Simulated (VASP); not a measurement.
**A VASP study of SnO2 (Cassiterite) (LDA): structure first, properties next**

What structure does SnO2 (Cassiterite) take at this level, and what are its properties? The steps: full relaxation (LDA), density, ELF and potential (LDA), band structure (LDA), total and projected DOS (LDA), zone-centre phonons (LDA), volume scan with LDA, fit for LDA and response to an electric field (LDA). Left out of this account: 1 further run (relaxation: it shows nothing beyond the runs told). The start is a cell from a database of measured crystal structures.

Calculated with VASP 6.6.1; LDA; plane waves and PAW (Sn_d, O).

Most raw output is cut from this account.

### Step 1. Starting point

Before any relaxation, the start is as follows. Symmetry: P4_2/mnm, No. 136, tetragonal system. Conventional cell: a = 4.738 Å, b = 4.738 Å, c = 3.187 Å, α = 90.00°, β = 90.00°, γ = 90.00°. Nearest to Sn lie 6 O at 2.05 to 2.06 Å. O has 3 Sn at 2.05 to 2.06 Å nearest. Farther neighbours and most contacts between anions are not listed.

As a file:

```cif
data_structure
_symmetry_space_group_name_H-M 'P4_2/mnm'
_symmetry_Int_Tables_number 136
_cell_length_a 4.7380
_cell_length_b 4.7380
_cell_length_c 3.1865
_cell_angle_alpha 90.000
_cell_angle_beta 90.000
_cell_angle_gamma 90.000
_cell_volume 71.53
loop_
_atom_site_label
_atom_site_type_symbol
_atom_site_symmetry_multiplicity
_atom_site_Wyckoff_symbol
_atom_site_fract_x
_atom_site_fract_y
_atom_site_fract_z
_atom_site_occupancy
Sn1 Sn 2 a 0.00000 0.00000 0.00000 1
O1 O 4 f 0.30710 0.30710 0.00000 1
```

### Step 2. Full relaxation (LDA)

Properties are meant for the cell that this level of theory prefers, so cell and atoms are relaxed first (ISIF = 3) until forces and stress are small; EDIFFG sets the threshold. LDA, the lowest rung, knows the local density alone.

The input, INCAR:

```
SYSTEM = SnO2
PREC = Accurate
ENCUT = 520
EDIFF = 1E-06
NELM = 100
ISMEAR = 0
SIGMA = 0.05
LREAL = .FALSE.
ALGO = Normal
GGA = CA
NBANDS = 32
LORBIT = 11
LWAVE = .FALSE.
LCHARG = .FALSE.
KPAR = 4
IBRION = 2
NSW = 60
ISIF = 3
EDIFFG = -0.01
```

The input, POSCAR:

```
SnO2
1.0
    4.7380000000      0.0000000000      0.0000000000
    0.0000000000      4.7380000000      0.0000000000
    0.0000000000      0.0000000000      3.1865000000
Sn O
2 4
Direct
    0.0000000000      0.0000000000      0.0000000000
    0.5000000000      0.5000000000      0.5000000000
    0.3071000000      0.3071000000      0.0000000000
    0.1929000000      0.8071000000      0.5000000000
    0.6929000000      0.6929000000      0.0000000000
    0.8071000000      0.1929000000      0.5000000000
```

The input, KPOINTS:

```
Automatic mesh
0
Gamma
4 4 6
0 0 0
```

PAW data sets: Sn_d and O (LDA family, release 64).

Started as:

```console
> mpirun -np 4 vasp_std
```

Elapsed: 56 s, on 4 MPI ranks of AMD EPYC 7R43, shared host; peak memory 0.6 GiB; 3.6 min of CPU time.

The gap is read on the k-mesh alone, so it is an upper bound where the band edges lie off the mesh. The run keeps the 16 symmetry operations of its start, so it cannot find a distortion of lower symmetry.

Step by step:

```tsv
step	energy less that of the first step (eV)	largest force (eV/Å)	pressure (GPa)	volume (Å³)
1	0.0000	0.1805	0.30	71.53
2	-0.0027	0.0533	-0.89	71.76
3	-0.0032	0.0152	-0.56	71.70
4	-0.0034	0.0221	0.43	71.33
5	-0.0037	0.0053	-0.01	71.49
```

```tsv
conventional cell, symmetrised	before	after	change
a (Å)	4.738	4.730	-0.2 %
b (Å)	4.738	4.730	-0.2 %
c (Å)	3.187	3.196	+0.3 %
volume (Å³/atom)	11.92	11.92	-0.1 %
```

The relaxed structure:

```
Sn O
1.0
     4.72962    0.00000    0.00000
     0.00000    4.72962    0.00000
     0.00000    0.00000    3.19590
Sn O
2 4
Direct
  0.00000 0.00000 0.00000
  0.50000 0.50000 0.50000
  0.30601 0.30601 0.00000
  0.19399 0.80601 0.50000
  0.69399 0.69399 0.00000
  0.80601 0.19399 0.50000
```

A gap read on the k-mesh alone can miss the band edges.

Numbers from this step:

```yaml
electrons: 52
bands: 32
irreducible_k_points: 24
symmetry_operations: 16
free_energy_toten: -42.28 eV
fermi_energy: 6.092 eV
pressure: -0.005662 GPa
metallic: no
valence_top_at_k: 0, 0, 0
conduction_bottom_at_k: 0, 0, 0
least_direct_gap_at_k: 0, 0, 0
scf_cycles_over_all_ionic_steps: 41
gap_on_the_k_mesh: 1.137 eV
least_direct_gap_on_the_k_mesh: 1.137 eV
```

It ends with a largest force of 0.005 eV/Å and a pressure of -0.01 GPa. The volume lies -0.1 % from that of the database's start, which holds the thermal and zero-point expansion of its experiment.

### Step 3. Density, ELF and potential (LDA)

The relaxed cell gets a fresh self-consistent run, on a basis set for its own volume, to fix the density and to check the remaining stress.

INCAR, as its differences from that of step 2:

```diff
@@ -13,7 +13,5 @@
 LWAVE = .FALSE.
-LCHARG = .FALSE.
-KPAR = 4
-IBRION = 2
-NSW = 60
-ISIF = 3
-EDIFFG = -0.01
+LCHARG = .TRUE.
+ISIF = 2
+LELF = .TRUE.
+LVHAR = .TRUE.
```

The input, POSCAR:

```
SnO2
1.0
    4.7296198546      0.0000000000      0.0000000000
    0.0000000000      4.7296198546      0.0000000000
    0.0000000000      0.0000000000      3.1959018700
Sn O
2 4
Direct
    0.0000000000      0.0000000000      0.0000000000
    0.5000000000      0.5000000000      0.5000000000
    0.3060111553      0.3060111553      0.0000000000
    0.1939888447      0.8060111553      0.5000000000
    0.6939888447      0.6939888447      0.0000000000
    0.8060111553      0.1939888447      0.5000000000
```

KPOINTS is that of step 2.

Started as:

```console
> mpirun -np 4 vasp_std
```

Run time: 21 s. Hardware: 4 MPI ranks; peak memory 0.37 GiB; 81 s of CPU time.

This step gave:

```yaml
scf_cycles: 14
pressure: -0.01058 GPa
```

Valence electrons inside each PAW sphere by angular momentum. Sphere charges, by row:

```tsv
atom	s (e)	p (e)	d (e)	tot (e)
Sn1	0.894	1.124	10.39	12.41
Sn2	0.894	1.124	10.39	12.41
O3	1.549	3.494	0	5.042
O4	1.549	3.494	0	5.042
O5	1.549	3.494	0	5.042
O6	1.549	3.494	0	5.042
```

Electrostatic potential energy in the ab plane at fractional z = 0.000, with atoms of Sn and O within 0.2 Å of it. With pseudopotentials it is smooth inside the atoms' cores, unlike the true potential.

Values in eV, 13 rows by 14 columns, each cell a mean:
```
-88 -78 -42  -7   2   5   6   7   6   4   0 -19 -58 -86
-61 -45 -19  -1   3   5   6   6   5   1  -2  -7 -29 -54
-16 -10  -2   2   4   5   6   4  -9 -33 -36 -13  -6 -13
  1   1   3   4   4   4   4   1 -28 -51 -52 -28  -1   1
  5   5   5   5   4   3   3   0 -21 -48 -47 -18   3   5
  6   6   6   5   4   3   2   1  -2 -10  -9   2   6   6
  7   7   6   4   1   0   1   1   2   2   4   6   6   6
  6   6   2 -19 -37 -26  -3   2   3   3   5   5   6   6
  3   3  -5 -45 -51 -48 -12   3   4   4   4   4   4   3
 -5  -2  -6 -37 -49 -39  -6   4   5   5   4   2  -1  -4
-39 -26 -10  -8 -15  -6   4   6   6   4   2  -2 -16 -34
-81 -66 -32  -4   2   5   6   6   6   4   0 -13 -47 -76
-88 -83 -49  -9   2   5   6   7   6   4   0 -23 -66 -88
```
Columns run along a (4.7 Å; values clipped at the 3rd and 97th percentile), rows up along b (4.7 Å). Atoms in or near the plane, at fractional coordinates: Sn at (0.00, 0.00), O at (0.31, 0.31), O at (0.69, 0.69).

Valence density in the ab plane at fractional z = 0.000, with atoms of Sn and O within 0.2 Å of it. It is the smooth field of the valence electrons, not physical close to the nuclei.

Values in e/Å³, 13 rows by 14 columns, each cell a mean:
```
 9  5  2  0  0  0  0  0  0  0  0  1  3  7
 3  2  1  0  0  0  0  0  0  1  1  1  1  2
 0  0  0  0  0  0  0  0  2  3  3  2  1  1
 0  0  0  0  0  0  0  1  3  7  7  3  1  0
 0  0  0  0  0  0  0  1  2  5  5  2  1  0
 0  0  0  0  0  0  0  0  1  1  2  1  0  0
 0  0  0  1  1  1  0  0  0  0  0  0  0  0
 0  0  1  2  4  2  1  0  0  0  0  0  0  0
 0  0  1  5  7  5  2  0  0  0  0  0  0  0
 0  0  1  4  6  4  1  0  0  0  0  0  0  0
 1  1  1  1  2  1  1  0  0  0  0  0  0  1
 6  4  1  0  0  0  0  0  0  0  0  0  2  5
11  7  2  0  0  0  0  0  0  0  0  1  4  9
```
Columns run along a (4.7 Å), rows up along b (4.7 Å). Atoms in or near the plane, at fractional coordinates: Sn at (0.00, 0.00), O at (0.31, 0.31), O at (0.69, 0.69).

ELF in the ab plane at fractional z = 0.000, with atoms of Sn and O within 0.2 Å of it. It is the smooth field of the valence electrons, not physical close to the nuclei.

Ten even steps from '_' (0.02) to '@' (0.85), each cell a mean:
```
____::..________::--::--::__
..::::..______==%%%%%%++==::
::::..______::##@@@@@@%%++::
____________::%%@@****@@##--
____________..**%%##%%@@%%--
____..::::..__::**%%@@@@**::
__::**%%%%**--__::==++==::__
__++@@@@@@%%##::____________
..++@@%%++##@@++..__________
..==%%@@##@@@@**..______....
::--++%%@@@@%%==______..::::
__::--==****==..______::::..
____::::....________..::..__
```
Columns run along a (4.7 Å), rows up along b (4.7 Å). Atoms in or near the plane, at fractional coordinates: Sn at (0.00, 0.00), O at (0.31, 0.31), O at (0.69, 0.69).

In this run the pressure is -0.01 GPa, small enough to go on.

### Step 4. Band structure (LDA)

The mesh alone shows little of the dispersion and can miss band extrema, so KPOINTS_OPT adds a path through the symmetry points after the self-consistent cycle.

The input, INCAR:

```
SYSTEM = SnO2
PREC = Accurate
ENCUT = 520
EDIFF = 1E-06
NELM = 100
ISMEAR = 0
SIGMA = 0.05
LREAL = .FALSE.
ALGO = Normal
GGA = CA
NBANDS = 42
LORBIT = 11
LWAVE = .FALSE.
LCHARG = .FALSE.
KPAR = 4
```

POSCAR is that of step 3.

KPOINTS is that of step 3.

The input, KPOINTS_OPT:

```
Line mode
16
Line-mode
Reciprocal
  0.00000000   0.00000000   0.00000000 GAMMA
  0.00000000   0.50000000   0.00000000 X

  0.00000000   0.50000000   0.00000000 X
  0.50000000   0.50000000   0.00000000 M

  0.50000000   0.50000000   0.00000000 M
  0.00000000   0.00000000   0.00000000 GAMMA

  0.00000000   0.00000000   0.00000000 GAMMA
  0.00000000   0.00000000   0.50000000 Z

  0.00000000   0.00000000   0.50000000 Z
  0.00000000   0.50000000   0.50000000 R

  0.00000000   0.50000000   0.50000000 R
  0.50000000   0.50000000   0.50000000 A

  0.50000000   0.50000000   0.50000000 A
  0.00000000   0.00000000   0.50000000 Z

  0.00000000   0.50000000   0.00000000 X
  0.00000000   0.50000000   0.50000000 R

  0.50000000   0.50000000   0.00000000 M
  0.50000000   0.50000000   0.50000000 A
```

Started as:

```console
> mpirun -np 4 vasp_std
```

Elapsed: 94 s, on 4 MPI ranks; peak memory 0.85 GiB; 6.2 min of CPU time.

Spin-orbit coupling is off here; with elements this heavy it splits and shifts levels by tenths of an eV or more.

Numbers from this step:

| Quantity | Value |
| --- | --- |
| bands | 42 |
| Fermi energy | 6.179 eV |
| pressure | -0.002523 GPa |
| least gap on mesh and path | 1.138 eV |
| least direct gap on mesh and path | 1.138 eV |

The electronic bands at the labelled points (eV, zero at the valence-band top; v1 is the highest filled band, c1 the lowest empty one):

```tsv
point	v4	v3	v2	v1	c1	c2	c3	c4
Γ	-1.28	-0.80	-0.80	0.00	1.14	5.92	6.05	6.05
0.47 of the way	-1.27	-1.25	-0.77	-0.27	2.32	5.55	6.28	6.45
X	-1.24	-1.24	-0.65	-0.65	4.30	4.30	6.80	6.80
0.53 of the way	-1.31	-1.31	-0.80	-0.80	4.51	4.51	7.08	7.08
M	-1.37	-1.37	-0.91	-0.91	4.69	4.69	7.29	7.29
0.47 of the way	-1.33	-1.24	-0.86	-0.54	3.39	5.19	6.74	6.87
Γ	-1.28	-0.80	-0.80	0.00	1.14	5.92	6.05	6.05
0.53 of the way	-2.62	-0.90	-0.90	-0.59	3.89	6.75	8.34	8.34
Z	-1.72	-1.72	-1.28	-1.28	6.01	6.01	9.51	9.51
0.53 of the way	-1.43	-1.43	-1.12	-1.12	6.14	6.14	8.53	8.53
R	-1.13	-1.13	-0.72	-0.72	6.30	6.30	7.86	7.86
0.47 of the way	-1.02	-1.02	-1.01	-1.01	5.38	5.38	8.46	8.46
A	-0.98	-0.98	-0.84	-0.84	4.67	4.67	8.62	8.62
0.47 of the way	-1.26	-1.25	-1.04	-1.01	5.41	5.89	7.86	9.58
Z	-1.72	-1.72	-1.28	-1.28	6.01	6.01	9.51	9.51
jump to X	-1.24	-1.24	-0.65	-0.65	4.30	4.30	6.80	6.80
0.47 of the way	-1.37	-1.37	-0.83	-0.83	5.32	5.32	8.37	8.37
R	-1.13	-1.13	-0.72	-0.72	6.30	6.30	7.86	7.86
jump to M	-1.37	-1.37	-0.91	-0.91	4.69	4.69	7.29	7.29
0.53 of the way	-0.89	-0.89	-0.87	-0.87	4.96	4.96	8.64	8.64
A	-0.98	-0.98	-0.84	-0.84	4.67	4.67	8.62	8.62
```

Of the projections kept (Sn, O), the largest for each band there; the rest of the weight can lie on other orbitals:

```tsv
point	v4	v3	v2	v1	c1	c2	c3	c4
Γ	O 0.85	O 0.99	O 0.99	O 1.00	Sn 0.63	Sn 0.65	Sn 0.79	Sn 0.79
X	O 0.87	O 0.87	O 0.97	O 0.97	O 0.51	O 0.51	Sn 0.73	Sn 0.73
M	O 0.85	O 0.85	O 0.96	O 0.96	Sn 0.53	Sn 0.53	Sn 0.55	Sn 0.55
Γ	O 0.85	O 0.99	O 0.99	O 1.00	Sn 0.63	Sn 0.65	Sn 0.79	Sn 0.79
Z	O 0.97	O 0.97	O 0.93	O 0.93	O 0.51	O 0.51	O 0.58	O 0.58
R	O 1.00	O 1.00	O 0.88	O 0.88	O 0.51	O 0.51	Sn 0.69	Sn 0.69
```

The path finds the gap of the mesh within 0.02 eV, so the mesh comes close to both band edges.

### Step 5. Total and projected DOS (LDA)

Here the states are counted by energy and projected on the atoms. The mesh is finer than in the run before.

INCAR, as its differences from that of step 4:

```diff
@@ -5,3 +5,3 @@
 NELM = 100
-ISMEAR = 0
+ISMEAR = -5
 SIGMA = 0.05
@@ -15 +15,2 @@
 KPAR = 4
+NEDOS = 2001
```

POSCAR is that of step 4.

The input, KPOINTS:

```
Automatic mesh
0
Gamma
6 6 9
0 0 0
```

Started as:

```console
> mpirun -np 4 vasp_std
```

The job ended after 46 s (4 MPI ranks; peak memory 0.79 GiB).

This step gave:

```
irreducible k-points           : 50
Fermi energy                   : 5.889 eV
pressure                       : 0.01910 GPa
gap on the k-mesh              : 1.138 eV
least direct gap on the k-mesh : 1.138 eV
```

The density of states has structure finer than the step of the table below, so its rows give means over 1 eV, whole bins alone (the curve runs from -12.0 to 9.05 eV). Peaks (eV: height): total -3.9: 4.33, -1.7: 6.32, -1.1: 10.5, -0.9: 12.8; O p -1.7: 4.13, -1.1: 7.35, -0.9: 9.17; Sn p -5.0: 0.561, -4.0: 0.727, 7.2: 0.470, 8.3: 0.956; Sn d -1.7: 0.426, -1.3: 0.622, -0.9: 0.379; Sn s -7.7: 1.07, -6.9: 0.775, 5.0: 0.990, 6.4: 0.550.

States under -12.0 eV and over 9.1 eV are left out. The density of states by energy, zero at the valence-band top; means over each step; values in states/eV/cell:

```tsv
energy (eV)	total	O p	Sn p	Sn d	Sn s	O s
-9	0	0	0	0	0	0
-8	1.07	0.365	0.0433	0.0138	0.429	0.0283
-7	1.65	0.586	0.0940	0.0314	0.567	0.0729
-6	0.965	0.382	0.0924	0.0274	0.234	0.0526
-5	2.24	1.08	0.438	0.0514	0.0929	0.0403
-4	3.61	1.90	0.619	0.0971	0.0638	0.0551
-3	2.87	1.63	0.324	0.120	0.0276	0.0465
-2	4.18	2.67	0.203	0.274	0.0296	0.0425
-1	7.09	5.01	0.0516	0.309	0.0121	0.00976
0	0.377	0.278	0.00145	0.00268	1.3e-4	6.5e-4
1	0.00139	1.9e-4	0	0	6.0e-4	3.3e-4
2	0.0677	0.0134	0.00160	4.0e-4	0.0279	0.0139
3	0.209	0.0555	0.00701	0.00245	0.0788	0.0349
4	0.519	0.162	0.0204	0.0110	0.188	0.0661
5	1.74	0.562	0.0977	0.0419	0.640	0.145
6	1.44	0.512	0.0894	0.0313	0.514	0.0668
7	1.18	0.182	0.361	0.0156	0.0696	0.0708
8	1.83	0.319	0.527	0.0258	0.0536	0.127
```

The gap on this mesh is 1.14 eV. In the top eV of the valence band the largest shares in the PAW spheres are O p 72 %; in the lowest eV of the conduction band, Sn s 43 %, O s 22 % and O p 17 %. The rest lies in smaller channels or between the spheres.

### Step 6. Zone-centre phonons (LDA)

Zone-centre modes test whether the atoms sit at a minimum within this cell. IBRION = 8 takes the force constants from linear response, which needs tightly converged orbitals.

The input, INCAR:

```
SYSTEM = SnO2
PREC = Accurate
ENCUT = 520
EDIFF = 1E-08
NELM = 100
ISMEAR = 0
SIGMA = 0.05
LREAL = .FALSE.
ALGO = Normal
GGA = CA
NBANDS = 32
LORBIT = 11
LWAVE = .FALSE.
LCHARG = .FALSE.
KPAR = 4
IBRION = 8
LEPSILON = .TRUE.
ISIF = 2
```

POSCAR is that of step 5.

The input, KPOINTS:

```
Automatic mesh
0
Gamma
9 9 14
0 0 0
```

Started as:

```console
> mpirun -np 4 vasp_std
```

Elapsed: 49 min, on 4 MPI ranks; peak memory 5.7 GiB; 3.2 h of CPU time.

Energies printed during the response cycles are not total energies of the cell.

This step gave:

| Item | Value |
| --- | --- |
| bands | 32 |
| irreducible k-points | 120 |
| pressure of the cell | 0.01583 GPa |
| largest force of the cell | 0.005006 eV/Å |
| Fermi energy | 6.144 eV |

Electronic dielectric tensor with local fields:

```
4.34 0.00 0.00
0.00 4.34 0.00
0.00 0.00 4.65
```

Ionic part of the static dielectric tensor:

```
8.40 0.00 0.00
0.00 8.40 0.00
0.00 0.00 5.09
```

Born effective charge (e), principal values of the symmetric part by kind of site:

```tsv
atom	atoms with these values	low	middle	high	mean
Sn1	2	3.64	4.46	4.50	4.20
O3	4	-2.73	-2.23	-1.35	-2.10
```

In full for O3:

```
-2.04 -0.69  0.00
-0.69 -2.04  0.00
 0.00  0.00 -2.23
```

Lines of the infrared spectrum (strongest = 100):

```tsv
position (cm⁻¹)	lines merged	squared mode dipole, relative
101	1	0.0
147	1	0.0
223	2	45
281	2	10
347	1	0.0
462	1	86
467	2	0.0
560	1	0.0
600	2	100
628	1	0.0
754	1	0.0
```

Transverse limit, no LO-TO splitting. Modes at Γ, with each element's share of the kinetic energy:

```tsv
mode	frequency (cm⁻¹)	symmetry	IR	Sn %	O %
1	-0.3	acoustic	6.0e-7	79	21
2	-0.1	acoustic	9.9e-8	79	21
3	-0.1	acoustic	9.9e-8	79	21
4	100.7	Bg	0	0	100
5	146.7	Bu	0	91	9
6	223.0	Eu	0.42	21	79
7	223.0	Eu	0.42	21	79
8	281.1	Eu	0.096	92	8
9	281.1	Eu	0.096	92	8
10	347.0	A2g	0	0	100
11	462.2	A2u	1.6	21	79
12	466.9	Eg	0	0	100
13	466.9	Eg	1.1e-34	0	100
14	560.1	Bu	0	9	91
15	599.9	Eu	0.92	8	92
16	599.9	Eu	0.92	8	92
17	627.6	A1g	0	0	100
18	754.4	Bg	0	0	100
```

Displacements in mode 4 (100.7 cm⁻¹), the largest set to 1:
```
Sn1  0.00  0.00  0.00
Sn2  0.00  0.00  0.00
O3   1.00 -1.00  0.00
O4  -1.00 -1.00  0.00
O5  -1.00  1.00  0.00
O6   1.00  1.00  0.00
```

Displacements in mode 11 (462.2 cm⁻¹), the largest set to 1:
```
Sn1  0.00  0.00 -0.27
Sn2  0.00  0.00 -0.27
O3   0.00  0.00  1.00
O4   0.00  0.00  1.00
O5   0.00  0.00  1.00
O6   0.00  0.00  1.00
```

The Born charges sum to zero; the printed set may have that rule imposed, so this is no test. By the characters of their eigenvectors the optical modes sort into (cm⁻¹) Raman active: Bg 101, Eg 467, A1g 628, Bg 754; infrared active: Eu 223, Eu 281, A2u 462, Eu 600; silent: Bu 147, A2g 347, Bu 560. B labels carry no number here, since it depends on the setting of the axes. With a centre of inversion no mode is active in both.

### Step 7. Volume scan with LDA, volume scale 0.94

An equation of state needs energies on both sides of the minimum, all on one mesh and cutoff.

INCAR, as its differences from that of step 6:

```diff
@@ -3,3 +3,3 @@
 ENCUT = 520
-EDIFF = 1E-08
+EDIFF = 1E-06
 NELM = 100
@@ -15,4 +15,2 @@
 KPAR = 4
-IBRION = 8
-LEPSILON = .TRUE.
 ISIF = 2
```

POSCAR, as its differences from that of step 6:

```diff
@@ -2,5 +2,5 @@
 1.0
-    4.7296198546      0.0000000000      0.0000000000
-    0.0000000000      4.7296198546      0.0000000000
-    0.0000000000      0.0000000000      3.1959018700
+    4.6330699091      0.0000000000      0.0000000000
+    0.0000000000      4.6330699091      0.0000000000
+    0.0000000000      0.0000000000      3.1306610767
 Sn O
```

The input, KPOINTS:

```
Automatic mesh
0
Gamma
4 4 6
0 0 0
```

Started as:

```console
> mpirun -np 4 vasp_std
```

Run time: 26 s. Hardware: 4 MPI ranks; peak memory 0.56 GiB.

The scan keeps the cell's shape and the fractional positions fixed.

Numbers from this step:

```
irreducible k-points           : 24
free energy (TOTEN)            : -42.08 eV
Fermi energy                   : 6.91 eV
pressure                       : 15.47 GPa
gap on the k-mesh              : 1.895 eV
least direct gap on the k-mesh : 1.895 eV
```

Force by atom:

```tsv
atom	x (eV/Å)	y (eV/Å)	z (eV/Å)	size
Sn1	0.000	0.000	0.000	0.000
Sn2	0.000	0.000	0.000	0.000
O3	-0.156	-0.156	0.000	0.221
O4	0.156	-0.156	0.000	0.221
O5	0.156	0.156	0.000	0.221
O6	-0.156	0.156	0.000	0.221
```

The pressure here is 15.47 GPa.

### Step 8. Volume scan with LDA, volume scale 0.96

INCAR is that of step 7.

POSCAR, as its differences from that of step 7:

```diff
@@ -2,5 +2,5 @@
 1.0
-    4.6330699091      0.0000000000      0.0000000000
-    0.0000000000      4.6330699091      0.0000000000
-    0.0000000000      0.0000000000      3.1306610767
+    4.6656982370      0.0000000000      0.0000000000
+    0.0000000000      4.6656982370      0.0000000000
+    0.0000000000      0.0000000000      3.1527087121
 Sn O
```

KPOINTS is that of step 7.

Started as:

```console
> mpirun -np 4 vasp_std
```

Run time: 21 s. Hardware: 4 MPI ranks; peak memory 0.57 GiB.

Numbers from this step:

- free energy (TOTEN): -42.19 eV
- Fermi energy: 6.639 eV
- pressure: 9.707 GPa
- gap on the k-mesh: 1.631 eV
- least direct gap on the k-mesh: 1.631 eV

Force by atom:

```tsv
atom	x (eV/Å)	y (eV/Å)	z (eV/Å)	size
Sn1	0.000	0.000	0.000	0.000
Sn2	0.000	0.000	0.000	0.000
O3	-0.099	-0.099	0.000	0.140
O4	0.099	-0.099	0.000	0.140
O5	0.099	0.099	0.000	0.140
O6	-0.099	0.099	0.000	0.140
```

The pressure falls from 15.47 to 9.71 GPa.

The run ends at a pressure of 9.71 GPa, with forces up to 0.14 eV/Å.

### Step 9. Volume scan with LDA, volume scale 0.98

INCAR is that of step 8.

POSCAR, as its differences from that of step 8:

```diff
@@ -2,5 +2,5 @@
 1.0
-    4.6656982370      0.0000000000      0.0000000000
-    0.0000000000      4.6656982370      0.0000000000
-    0.0000000000      0.0000000000      3.1527087121
+    4.6978764830      0.0000000000      0.0000000000
+    0.0000000000      4.6978764830      0.0000000000
+    0.0000000000      0.0000000000      3.1744522179
 Sn O
```

KPOINTS is that of step 8.

Started as:

```console
> mpirun -np 4 vasp_std
```

Elapsed: 22 s, on 4 MPI ranks; peak memory 0.57 GiB; 83 s of CPU time.

The pressure falls from 9.71 to 4.56 GPa.

The run ends at a pressure of 4.56 GPa, with forces up to 0.065 eV/Å.

[end of part 1 of 2]

[Lines on the potential files, build, host, timing and source positions are cut from VASP's logs without a mark.]

[Logs are printed without paths, hosts, clocks, repeated set-up lines and the standing remarks that a program may print on its own settings, such as how far it seeks lower states.]

[Hosts, paths, dates, database ids (printed as entryN), source tags and the programs' standing remarks are cut or masked in the printed files.]

[A measured line is paired with the nearest computed mode of its activity, which favours agreement.]

[In band tables of VASP the shares of atoms and orbitals are scaled to a sum of 1 inside the atoms' spheres.]
